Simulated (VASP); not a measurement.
# Bi, density of states: which settings are enough?

Bi, Im-3m (no. 229), 1 atom in the cell. PBE; PAW potentials Bi_d (PBE set). VASP 6.6.1.

Wanted: density of states by 0.5 eV bins within 4 %; centre of the states within 12 eV below the valence top within 0.01 eV; states at the Fermi level within 4 %.

What the run is for: density of states; Accuracy asked: tight; k mesh of the density: 11 × 11 × 11.

Centre of the states within 12 eV below the valence top: counted from the Fermi level.

POSCAR:
```
Bi
1.0
   -1.9814305318      1.9814305318      1.9814305318
    1.9814305318     -1.9814305318      1.9814305318
    1.9814305318      1.9814305318     -1.9814305318
Bi
1
Direct
    0.0000000000      0.0000000000      0.0000000000
```

The series start from Plane-wave cutoff (eV): 280; k-point mesh: 13 × 13 × 13; Energy points (NEDOS): 2001; Occupations for the DOS: ISMEAR=-5; Electronic threshold (eV): 1e-6; Precision mode (PREC): Accurate. Each series keeps the choices made before it, and each single choice may use up half of a tolerance. Times cover all steps of a run.

## Plane-wave cutoff (eV)

| Plane-wave cutoff (eV) | Density of states by 0.5 eV bins, largest deviation against the largest value | Centre of the states within 12 eV below the valence top (eV) | States at the Fermi level (states/eV/atom) | Time (s) |
|---|---|---|---|---|
| 200 | 0.29 % | -5.317 | 0.6618 | 11 |
| 240 | 0.083 % | -5.319 | 0.6617 | 20 |
| 280 | 0.11 % | -5.320 | 0.6617 | 23 |
| 320 | 0.064 % | -5.319 | 0.6617 | 24 |
| 390 | 0.0092 % | -5.319 | 0.6616 | 25 |
| 490 (reference) | 0 % | -5.319 | 0.6616 | 51 |

## k-point mesh

| k-point mesh | Density of states by 0.5 eV bins, largest deviation against the largest value | Centre of the states within 12 eV below the valence top (eV) | States at the Fermi level (states/eV/atom) | Time (s) |
|---|---|---|---|---|
| 5 × 5 × 5 | 27 % | -5.340 | 0.8102 | 6.3 |
| 7 × 7 × 7 | 50 % | -5.352 | 0.7801 | 6.9 |
| 9 × 9 × 9 | 28 % | -5.334 | 0.6592 | 7.9 |
| 11 × 11 × 11 | 20 % | -5.331 | 0.6866 | 9.4 |
| 13 × 13 × 13 | 12 % | -5.317 | 0.6618 | 11 |
| 15 × 15 × 15 | 10 % | -5.316 | 0.672 | 14 |
| 19 × 19 × 19 | 4.2 % | -5.325 | 0.6654 | 22 |
| 23 × 23 × 23 (reference) | 0 % | -5.319 | 0.6627 | 34 |

## Energy points (NEDOS)

| Energy points (NEDOS) | Density of states by 0.5 eV bins, largest deviation against the largest value | Centre of the states within 12 eV below the valence top (eV) | States at the Fermi level (states/eV/atom) | Time (s) |
|---|---|---|---|---|
| 301 | 0.53 % | -5.395 | 0.6627 | 34 |
| 501 | 0.2 % | -5.351 | 0.6625 | 34 |
| 1001 | 0.23 % | -5.328 | 0.6626 | 33 |
| 2001 | 0.082 % | -5.319 | 0.6627 | 34 |
| 4001 (reference) | 0 % | -5.322 | 0.6627 | 36 |

## Occupations for the DOS

| Occupations for the DOS | Density of states by 0.5 eV bins, largest deviation against the largest value | Centre of the states within 12 eV below the valence top (eV) | States at the Fermi level (states/eV/atom) | Time (s) |
|---|---|---|---|---|
| ISMEAR=-5 | 0 % | -5.319 | 0.6627 | 34 |
| ISMEAR=-4 | 0 % | -5.319 | 0.6627 | 35 |
| ISMEAR=0 SIGMA=0.05 | 9.1 % | -5.326 | 0.5832 | 20 |
| ISMEAR=0 SIGMA=0.1 | 8.7 % | -5.316 | 0.6249 | 20 |
| ISMEAR=-15 SIGMA=0.025 | 0.01 % | -5.319 | 0.6627 | 41 |
| ISMEAR=1 SIGMA=0.1 | 9.5 % | -5.323 | 0.602 | 20 |

## Electronic threshold (eV)

| Electronic threshold (eV) | Density of states by 0.5 eV bins, largest deviation against the largest value | Centre of the states within 12 eV below the valence top (eV) | States at the Fermi level (states/eV/atom) | Time (s) |
|---|---|---|---|---|
| 0.001 | 0.041 % | -5.319 | 0.6626 | 29 |
| 0.0001 | 0.082 % | -5.318 | 0.6627 | 30 |
| 1e-5 | 0.082 % | -5.318 | 0.6627 | 30 |
| 1e-6 (reference) | 0 % | -5.319 | 0.6627 | 34 |

## Precision mode (PREC)

| Precision mode (PREC) | Density of states by 0.5 eV bins, largest deviation against the largest value | Centre of the states within 12 eV below the valence top (eV) | States at the Fermi level (states/eV/atom) | Time (s) |
|---|---|---|---|---|
| Normal | 0.082 % | -5.319 | 0.6626 | 26 |
| Accurate (reference) | 0 % | -5.319 | 0.6626 | 29 |

## Question

The rows run from the loosest to the tightest (no order: occupations for the DOS). For each series: choose the loosest value from which every tighter one stays within half of the tolerance; where there is no order, keep the first row unless others stay within half of the tolerance and take at least 30 % less time, and then take the fastest.

## Answer

- Plane-wave cutoff (eV): 200
- k-point mesh: 23 × 23 × 23, the tightest run, since the next looser one is off by more than half of the tolerance (convergence isn't shown beyond it)
- Energy points (NEDOS): 2001
- Occupations for the DOS: ISMEAR=-5
- Electronic threshold (eV): 0.001
- Precision mode (PREC): Normal

## All choices together

| Input | Density of states by 0.5 eV bins, largest deviation against the largest value | Centre of the states within 12 eV below the valence top (eV) | States at the Fermi level (states/eV/atom) | Time (s) |
|---|---|---|---|---|
| the program's defaults but for cutoff and precision (naive) | 94 % | -5.721 | 1.959 | 10 |
| chosen settings | 0.38 % | -5.319 | 0.6626 | 26 |
| reference settings throughout | 0 % | -5.315 | 0.6625 | 152 |

The chosen settings stay within the tolerance of the reference run, but the reference itself isn't shown to be converged in: k-point mesh.

## The input

INCAR.step1:
```
GGA = PE ; ISMEAR = 1
SIGMA = 0.1 ; LWAVE = False
LCHARG = True ; NBANDS = 22
PREC = Normal ; LASPH = True
LREAL = False ; ALGO = Normal
EDIFF = 0.001 ; NELM = 120
GGA_COMPAT = False ; ENCUT = 200
```

INCAR.step2, as INCAR.step1 but for:
```
- ISMEAR = 1
- SIGMA = 0.1
- LCHARG = True
+ ISMEAR = -5
+ LCHARG = False
+ NEDOS = 2001
+ LORBIT = 11
+ EMIN = -9.077
+ EMAX = 15.923
+ ICHARG = 11
```

KPOINTS.step1:
```
k-points
0
Gamma
  11 11 11
```

KPOINTS.step2:
```
Automatic mesh
0
Gamma
  23 23 23
  0 0 0
```

Commands (each step's output is kept before the next begins):
```
cat potpaw_PBE.64/Bi_d/POTCAR > POTCAR
cp INCAR.step1 INCAR
cp KPOINTS.step1 KPOINTS
mpirun -np 1 vasp_std > vasp.out
cp INCAR.step2 INCAR
cp KPOINTS.step2 KPOINTS
mpirun -np 1 vasp_std > vasp.out
```

Limits: Spin-orbit coupling is off, though it shifts bands of the heavy elements by a tenth of an eV or more; the window of 12 eV cuts through a band, so the centre of the states depends on that edge.

The chosen input took VASP 6.6.1 26 s on 1 core (Intel Xeon Platinum 8259CL @ 2.50GHz (Skylake/Cascade Lake)), a shared host.

## An input that fails: tetrahedra on too few k points

VASP's message: IBZKPT: tetrahedron method fails for NKPT<4. NKPT = 1.

k mesh: 13 × 13 × 13 becomes 1 × 1 × 1.

Changes against the starting input:
```
(step 2)
- NELM = 120
+ NELM = 73
```
